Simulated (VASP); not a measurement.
# Cu2O (Cuprite) with PBEsol: from relaxation to properties, part 4 of 7

Aim: relax Cu2O (Cuprite) with PBEsol, compute its properties on that cell and hold them against experiment. The start is a cell from a database of measured crystal structures.

VASP 6.6.1, plane waves and PAW; the level of theory is named at each step.

So far, least gap on mesh and path (eV): step 5 (band structure (PBEsol)) 0.549. The relaxed cell has a = 4.232 Å (conventional setting).

The database entry behind the starting cell differs from later determinations by our own check (0.1 to 0.3 % short, probably kX units), so it need not match the best structure at ambient conditions.

## 7. Zone-centre phonons (PBEsol)

Level of this step: PBEsol; plane waves and PAW (Cu, O) (VASP).

Zone-centre modes test whether the atoms sit at a minimum within this cell. IBRION = 8 takes the force constants from linear response, which needs tightly converged orbitals.

Contents of INCAR:

```
SYSTEM = Cu2O
PREC = Accurate
ENCUT = 520
EDIFF = 1E-08
NELM = 100
ISMEAR = 0
SIGMA = 0.05
LREAL = .FALSE.
ALGO = Normal
GGA = PS
NBANDS = 34
LASPH = .TRUE.
LORBIT = 11
LWAVE = .FALSE.
LCHARG = .FALSE.
KPAR = 4
IBRION = 8
ISIF = 2
```

Contents of POSCAR:

```
Cu2O
1.0
    4.2323836902      0.0000000000      0.0000000000
    0.0000000000      4.2323836902      0.0000000000
    0.0000000000      0.0000000000      4.2323836902
Cu O
4 2
Direct
    0.2500000000      0.2500000000      0.2500000000
    0.2500000000      0.7500000000      0.7500000000
    0.7500000000      0.7500000000      0.2500000000
    0.7500000000      0.2500000000      0.7500000000
    0.0000000000      0.0000000000      0.0000000000
    0.5000000000      0.5000000000      0.5000000000
```

Contents of KPOINTS:

```
Automatic mesh
0
Gamma
6 6 6
0 0 0
```

Potentials, in the order of the species: Cu and O (PBE family, release 64).

Command:

```sh
$ mpirun -np 4 vasp_std
```

What it wrote:

```text
[... set-up lines as in an earlier step ...]
 entering main loop
       N       E                     dE             d eps       ncg     rms          rms(c)
[... 13 cycles as in an earlier step ...]
DAV:  14    -0.299658644929E+02    0.33629E-05   -0.22031E-05  1900   0.101E-01    0.463E-03
DAV:  15    -0.299658642619E+02    0.23099E-06   -0.11503E-06  2060   0.157E-02    0.255E-03
DAV:  16    -0.299658642289E+02    0.32932E-07   -0.49974E-07  1838   0.533E-03    0.289E-04
DAV:  17    -0.299658642394E+02   -0.10487E-07   -0.42480E-08  1256   0.188E-03    0.164E-04
DAV:  18    -0.299658642579E+02   -0.18498E-07   -0.36483E-09   780   0.586E-04    0.116E-04
DAV:  19    -0.299658642575E+02    0.41109E-09   -0.18075E-09   768   0.669E-04
   1 F= -.29965864E+02 E0= -.29965864E+02  d E =-.182161E-11
 Linear response reoptimize wavefunctions to high precision
DAV:   1    -0.299658642561E+02    0.14188E-08   -0.36771E-10   752   0.221E-04
DAV:   2    -0.299658642562E+02   -0.14279E-09   -0.66089E-11   746   0.793E-05
DAV:   3    -0.299658642561E+02    0.15098E-09   -0.19302E-11   746   0.434E-05
 Linear response DOF=           2
 Linear response progress:
  Degree of freedom:   1/  2
       N       E                     dE             d eps       ncg     rms          rms(c)
RMM:   1    -0.248842020627E+00   -0.24884E+00   -0.30983E-01  7203   0.672E+00
RMM:   2    -0.243220787364E+00    0.56212E-02   -0.12997E-02  5874   0.131E+00    0.159E-01
RMM:   3    -0.243601602887E+00   -0.38082E-03   -0.30408E-03  6973   0.361E-01    0.100E-01
RMM:   4    -0.243950544568E+00   -0.34894E-03   -0.42598E-04  6936   0.137E-01    0.138E-02
RMM:   5    -0.243914448380E+00    0.36096E-04   -0.17614E-05  7117   0.296E-02    0.686E-03
RMM:   6    -0.243917521775E+00   -0.30734E-05    0.41266E-06  6423   0.875E-03    0.380E-03
RMM:   7    -0.243920065488E+00   -0.25437E-05   -0.10854E-07  6003   0.946E-03    0.214E-03
RMM:   8    -0.243919257310E+00    0.80818E-06   -0.11381E-06  6008   0.592E-03    0.443E-04
RMM:   9    -0.243914747594E+00    0.45097E-05    0.14349E-06  7406   0.213E-03    0.228E-04
RMM:  10    -0.243913953764E+00    0.79383E-06   -0.41797E-09  7410   0.592E-04    0.146E-04
RMM:  11    -0.243913186347E+00    0.76742E-06    0.13588E-07  7572   0.321E-04    0.835E-05
RMM:  12    -0.243912904758E+00    0.28159E-06   -0.13978E-07  7359   0.318E-04    0.297E-05
RMM:  13    -0.243912768560E+00    0.13620E-06    0.12345E-07  8132   0.281E-04    0.977E-06
RMM:  14    -0.243912723586E+00    0.44974E-07    0.53361E-08  7831   0.248E-04    0.676E-06
RMM:  15    -0.243912677670E+00    0.45916E-07    0.12461E-07  7748   0.244E-04    0.657E-06
RMM:  16    -0.243912642397E+00    0.35273E-07    0.74099E-08  8578   0.246E-04    0.128E-06
RMM:  17    -0.243912652726E+00   -0.10329E-07   -0.79531E-08  8986   0.241E-04    0.642E-07
RMM:  18    -0.243912652690E+00    0.36378E-10   -0.13178E-07  6937   0.239E-04    0.150E-07
RMM:  19    -0.243912639562E+00    0.13128E-07   -0.39895E-10  5506   0.239E-04    0.988E-08
 first order change of Fermi-energy  -0.11527E-03
 force on displaced ion       1 direction 1 : -10.107  -8.413  -8.413
 Linear response progress:
  Degree of freedom:   2/  2
       N       E                     dE             d eps       ncg     rms          rms(c)
RMM:   1    -0.374901912368E+00   -0.37490E+00    0.42555E-01  7492   0.491E+00
RMM:   2    -0.362012096016E+00    0.12890E-01   -0.23299E-02  4069   0.181E+00    0.143E-01
RMM:   3    -0.364110317294E+00   -0.20982E-02   -0.89816E-03  4954   0.595E-01    0.738E-02
RMM:   4    -0.364605856998E+00   -0.49554E-03   -0.99463E-04  4385   0.330E-01    0.828E-02
RMM:   5    -0.365272515922E+00   -0.66666E-03   -0.36328E-04  4385   0.188E-01    0.169E-02
RMM:   6    -0.365340328444E+00   -0.67813E-04   -0.18454E-04  5701   0.679E-02    0.800E-03
RMM:   7    -0.365307704504E+00    0.32624E-04   -0.50413E-06  5249   0.154E-02    0.671E-03
RMM:   8    -0.365296503916E+00    0.11201E-04   -0.13189E-06  5498   0.835E-03    0.135E-03
RMM:   9    -0.365281586649E+00    0.14917E-04   -0.34338E-07  5624   0.340E-03    0.440E-04
RMM:  10    -0.365277934581E+00    0.36521E-05   -0.24607E-08  5717   0.140E-03    0.274E-04
RMM:  11    -0.365277327389E+00    0.60719E-06    0.99612E-08  4993   0.551E-04    0.899E-05
RMM:  12    -0.365277241660E+00    0.85728E-07    0.10216E-07  5690   0.382E-04    0.371E-05
RMM:  13    -0.365277367481E+00   -0.12582E-06    0.49676E-09  5892   0.336E-04    0.229E-05
RMM:  14    -0.365277291213E+00    0.76268E-07    0.85960E-08  5580   0.287E-04    0.154E-05
RMM:  15    -0.365277131582E+00    0.15963E-06    0.26742E-08  6272   0.305E-04    0.384E-06
RMM:  16    -0.365277138625E+00   -0.70431E-08    0.19979E-11  6275   0.281E-04    0.151E-06
 first order change of Fermi-energy   0.15959E-03
 force on displaced ion       5 direction 1 : -18.018   0.000   0.000
 Linear response finished
```

Wall time 3.2 min (4 MPI ranks of AMD EPYC 7R43, shared host); peak memory 1.6 GiB.

Parts of OUTCAR (step 7):

```text
   NELECT =      56.0000    total number of electrons

  Total       -0.0139617     -0.0139617     -0.0139617     -0.0000000     -0.0000000     -0.0000000
  in kB       -0.2950492     -0.2950492     -0.2950492     -0.0000000     -0.0000000     -0.0000000
  external PRESSURE =      -0.2950492 kB  Pullay stress =       0.0000000 kB

 POSITION                                       TOTAL-FORCE (eV/Angst)
 -----------------------------------------------------------------------------------
      1.05810      1.05810      1.05810         0.000000     -0.000000      0.000000
      1.05810      3.17429      3.17429         0.000000      0.000000     -0.000000
      3.17429      3.17429      1.05810        -0.000000      0.000000      0.000000
      3.17429      1.05810      3.17429         0.000000     -0.000000      0.000000
      0.00000      0.00000      0.00000         0.000000      0.000000      0.000000
      2.11619      2.11619      2.11619         0.000000      0.000000      0.000000
 -----------------------------------------------------------------------------------
    total drift:                               -0.000000      0.000000      0.000000

 Eigenvectors and eigenvalues of the dynamical matrix
 ----------------------------------------------------

   1 f  =   19.583945 THz   123.049555 2PiTHz  653.250086 cm-1    80.992652 meV
             X         Y         Z           dx          dy          dz
      1.058096  1.058096  1.058096     0.140672    0.163043    0.139256
      1.058096  3.174288  3.174288    -0.122194    0.147397    0.123610
      3.174288  3.174288  1.058096     0.140672    0.163043   -0.139256
      3.174288  1.058096  3.174288    -0.122194    0.147397   -0.123610
      0.000000  0.000000  0.000000    -0.036737   -0.617212   -0.000000
      2.116192  2.116192  2.116192    -0.036737   -0.617212    0.000000

   2 f  =   19.583945 THz   123.049555 2PiTHz  653.250086 cm-1    80.992652 meV
             X         Y         Z           dx          dy          dz
      1.058096  1.058096  1.058096    -0.147397   -0.122194   -0.123610
      1.058096  3.174288  3.174288    -0.163043    0.140672    0.139256
      3.174288  3.174288  1.058096    -0.147397   -0.122194    0.123610
      3.174288  1.058096  3.174288    -0.163043    0.140672   -0.139256
      0.000000  0.000000  0.000000     0.617212   -0.036737   -0.000000
      2.116192  2.116192  2.116192     0.617212   -0.036737   -0.000000

   3 f  =   19.583945 THz   123.049555 2PiTHz  653.250086 cm-1    80.992652 meV
             X         Y         Z           dx          dy          dz
      1.058096  1.058096  1.058096    -0.131666   -0.131666   -0.155495
      1.058096  3.174288  3.174288     0.131666   -0.131666   -0.155495
      3.174288  3.174288  1.058096     0.131666    0.131666   -0.155495
      3.174288  1.058096  3.174288    -0.131666    0.131666   -0.155495
      0.000000  0.000000  0.000000     0.000000   -0.000000    0.618304
      2.116192  2.116192  2.116192     0.000000   -0.000000    0.618304

   4 f  =   15.964198 THz   100.306012 2PiTHz  532.508315 cm-1    66.022587 meV
             X         Y         Z           dx          dy          dz
      1.058096  1.058096  1.058096    -0.000000   -0.000000    0.000000
      1.058096  3.174288  3.174288    -0.000000    0.000000    0.000000
      3.174288  3.174288  1.058096    -0.000000   -0.000000    0.000000
      3.174288  1.058096  3.174288    -0.000000    0.000000    0.000000
      0.000000  0.000000  0.000000     0.027795    0.072723   -0.702808
      2.116192  2.116192  2.116192    -0.027795   -0.072723    0.702808

   5 f  =   15.964198 THz   100.306012 2PiTHz  532.508315 cm-1    66.022587 meV
             X         Y         Z           dx          dy          dz
      1.058096  1.058096  1.058096     0.000000   -0.000000   -0.000000
      1.058096  3.174288  3.174288     0.000000   -0.000000    0.000000
      3.174288  3.174288  1.058096    -0.000000   -0.000000   -0.000000
[...]
1.058096  3.174288  3.174288    -0.288675    0.288675    0.288675
      3.174288  3.174288  1.058096     0.288675    0.288675   -0.288675
      3.174288  1.058096  3.174288     0.288675   -0.288675    0.288675
      0.000000  0.000000  0.000000    -0.000000    0.000000    0.000000
      2.116192  2.116192  2.116192    -0.000000    0.000000    0.000000

   8 f  =    4.383911 THz    27.544927 2PiTHz  146.231538 cm-1    18.130392 meV
             X         Y         Z           dx          dy          dz
      1.058096  1.058096  1.058096    -0.168956    0.325195    0.213644
      1.058096  3.174288  3.174288     0.045319   -0.299580   -0.411131
      3.174288  3.174288  1.058096    -0.154941    0.339209   -0.210871
      3.174288  1.058096  3.174288     0.031304   -0.285566    0.413904
      0.000000  0.000000  0.000000     0.234994   -0.075323   -0.005271
      2.116192  2.116192  2.116192     0.234994   -0.075323   -0.005271

   9 f  =    4.383911 THz    27.544927 2PiTHz  146.231538 cm-1    18.130392 meV
             X         Y         Z           dx          dy          dz
      1.058096  1.058096  1.058096     0.292796    0.038482    0.412582
      1.058096  3.174288  3.174288    -0.332436   -0.161830    0.212271
      3.174288  3.174288  1.058096     0.292480    0.038166   -0.412645
      3.174288  1.058096  3.174288    -0.332120   -0.162146   -0.212333
      0.000000  0.000000  0.000000     0.075343    0.235047    0.000119
      2.116192  2.116192  2.116192     0.075343    0.235047    0.000119

  10 f  =    4.383911 THz    27.544927 2PiTHz  146.231538 cm-1    18.130392 meV
             X         Y         Z           dx          dy          dz
      1.058096  1.058096  1.058096    -0.324442   -0.335120    0.060581
      1.058096  3.174288  3.174288     0.327064   -0.321871    0.073830
      3.174288  3.174288  1.058096     0.331643    0.320965    0.069252
      3.174288  1.058096  3.174288    -0.329021    0.334214    0.056003
      0.000000  0.000000  0.000000    -0.004983    0.001722   -0.246771
      2.116192  2.116192  2.116192    -0.004983    0.001722   -0.246771

  11 f  =    2.566238 THz    16.124146 2PiTHz   85.600469 cm-1    10.613101 meV
             X         Y         Z           dx          dy          dz
      1.058096  1.058096  1.058096    -0.404420    0.153907    0.250513
      1.058096  3.174288  3.174288    -0.404420   -0.153907   -0.250513
      3.174288  3.174288  1.058096     0.404420   -0.153907    0.250513
      3.174288  1.058096  3.174288     0.404420    0.153907   -0.250513
      0.000000  0.000000  0.000000    -0.000000    0.000000    0.000000
      2.116192  2.116192  2.116192    -0.000000    0.000000    0.000000

  12 f  =    2.566238 THz    16.124146 2PiTHz   85.600469 cm-1    10.613101 meV
             X         Y         Z           dx          dy          dz
      1.058096  1.058096  1.058096     0.055775   -0.378126    0.322351
      1.058096  3.174288  3.174288     0.055775    0.378126   -0.322351
      3.174288  3.174288  1.058096    -0.055775    0.378126    0.322351
      3.174288  1.058096  3.174288    -0.055775   -0.378126   -0.322351
      0.000000  0.000000  0.000000    -0.000000    0.000000   -0.000000
      2.116192  2.116192  2.116192    -0.000000    0.000000   -0.000000

  13 f  =    2.117307 THz    13.303433 2PiTHz   70.625765 cm-1     8.756475 meV
             X         Y         Z           dx          dy          dz
      1.058096  1.058096  1.058096     0.243018    0.069980   -0.312998
      1.058096  3.174288  3.174288    -0.243018   -0.493074    0.250056
      3.174288  3.174288  1.058096    -0.180076    0.493074    0.312998
      3.174288  1.058096  3.174288     0.180076   -0.069980   -0.250056
      0.000000  0.000000  0.000000    -0.000000    0.000000    0.000000
      2.116192  2.116192  2.116192    -0.000000    0.000000    0.000000
    [... 43 further lines ...]
      0.000000  0.000000  0.000000     0.036778   -0.009143   -0.235246
      2.116192  2.116192  2.116192     0.036778   -0.009143   -0.235246

 ELASTIC MODULI CONTR FROM IONIC RELAXATION (kBar)
 Direction    XX          YY          ZZ          XY          YZ          ZX
 --------------------------------------------------------------------------------
 XX          -0.0000      0.0000      0.0000      0.0000     -0.0000     -0.0000
 YY           0.0000     -0.0000      0.0000     -0.0000      0.0000     -0.0000
 ZZ           0.0000      0.0000     -0.0000     -0.0000      0.0000      0.0000
 XY           0.0000     -0.0000     -0.0000   -701.5697      0.0000     -0.0000
 YZ          -0.0000      0.0000      0.0000      0.0000   -701.5697      0.0000
 ZX          -0.0000     -0.0000      0.0000     -0.0000      0.0000   -701.5697
 --------------------------------------------------------------------------------

[... 9 parts as in an earlier step ...]

[... 2 further parts left out ...]
```

Energies printed during the response cycles are not total energies of the cell.

Numbers from this step:

```yaml
bands: 34
irreducible_k_points: 20
pressure_of_the_cell: -0.02950 GPa
largest_force_of_the_cell: 0 eV/Å
fermi_energy: 5.048 eV
```

Transverse limit, no LO-TO splitting. The modes at Γ (shares of kinetic energy by element, %):

```tsv
mode	frequency (cm⁻¹)	symmetry	Cu %	O %
1	-0.9	acoustic	89	11
2	-0.9	acoustic	89	11
3	-0.9	acoustic	89	11
4	70.6	T2u	100	0
5	70.6	T2u	100	0
6	70.6	T2u	100	0
7	85.6	Eu	100	0
8	85.6	Eu	100	0
9	146.2	T1u	88	12
10	146.2	T1u	88	12
11	146.2	T1u	88	12
12	362.9	A2u	100	0
13	532.5	T2g	0	100
14	532.5	T2g	0	100
15	532.5	T2g	0	100
16	653.2	T1u	24	76
17	653.2	T1u	24	76
18	653.2	T1u	24	76
```

Displacements in mode 6 (70.6 cm⁻¹), the largest set to 1:
```
Cu1  0.49  0.14 -0.63
Cu2 -0.49 -1.00  0.51
Cu3 -0.37  1.00  0.63
Cu4  0.37 -0.14 -0.51
O5   0.00  0.00  0.00
O6   0.00  0.00  0.00
```

Displacements in mode 16 (653.2 cm⁻¹), the largest set to 1:
```
Cu1 -0.11 -0.11 -0.13
Cu2  0.11 -0.11 -0.13
Cu3  0.11  0.11 -0.13
Cu4 -0.11  0.11 -0.13
O5   0.00  0.00  1.00
O6   0.00  0.00  1.00
```

The three acoustic modes lie within 0.9 cm⁻¹ of zero, and all others are real. By the characters of their eigenvectors the optical modes sort into (cm⁻¹) Raman active: T2g 533; infrared active: T1u 146, T1u 653; silent: T2u 71, Eu 86, A2u 363. With a centre of inversion no mode is active in both.

(Continued in part 5 of 7.)

[Lines on the potential files, build, host, timing and source positions are cut from VASP's logs without a mark.]

[Logs are printed without paths, hosts, clocks, repeated set-up lines and the standing remarks that a program may print on its own settings, such as how far it seeks lower states.]

[Hosts, paths, dates, database ids (printed as entryN), source tags and the programs' standing remarks are cut or masked in the printed files.]

[A measured line is paired with the nearest computed mode of its activity, which favours agreement.]

[In band tables of VASP the shares of atoms and orbitals are scaled to a sum of 1 inside the atoms' spheres.]
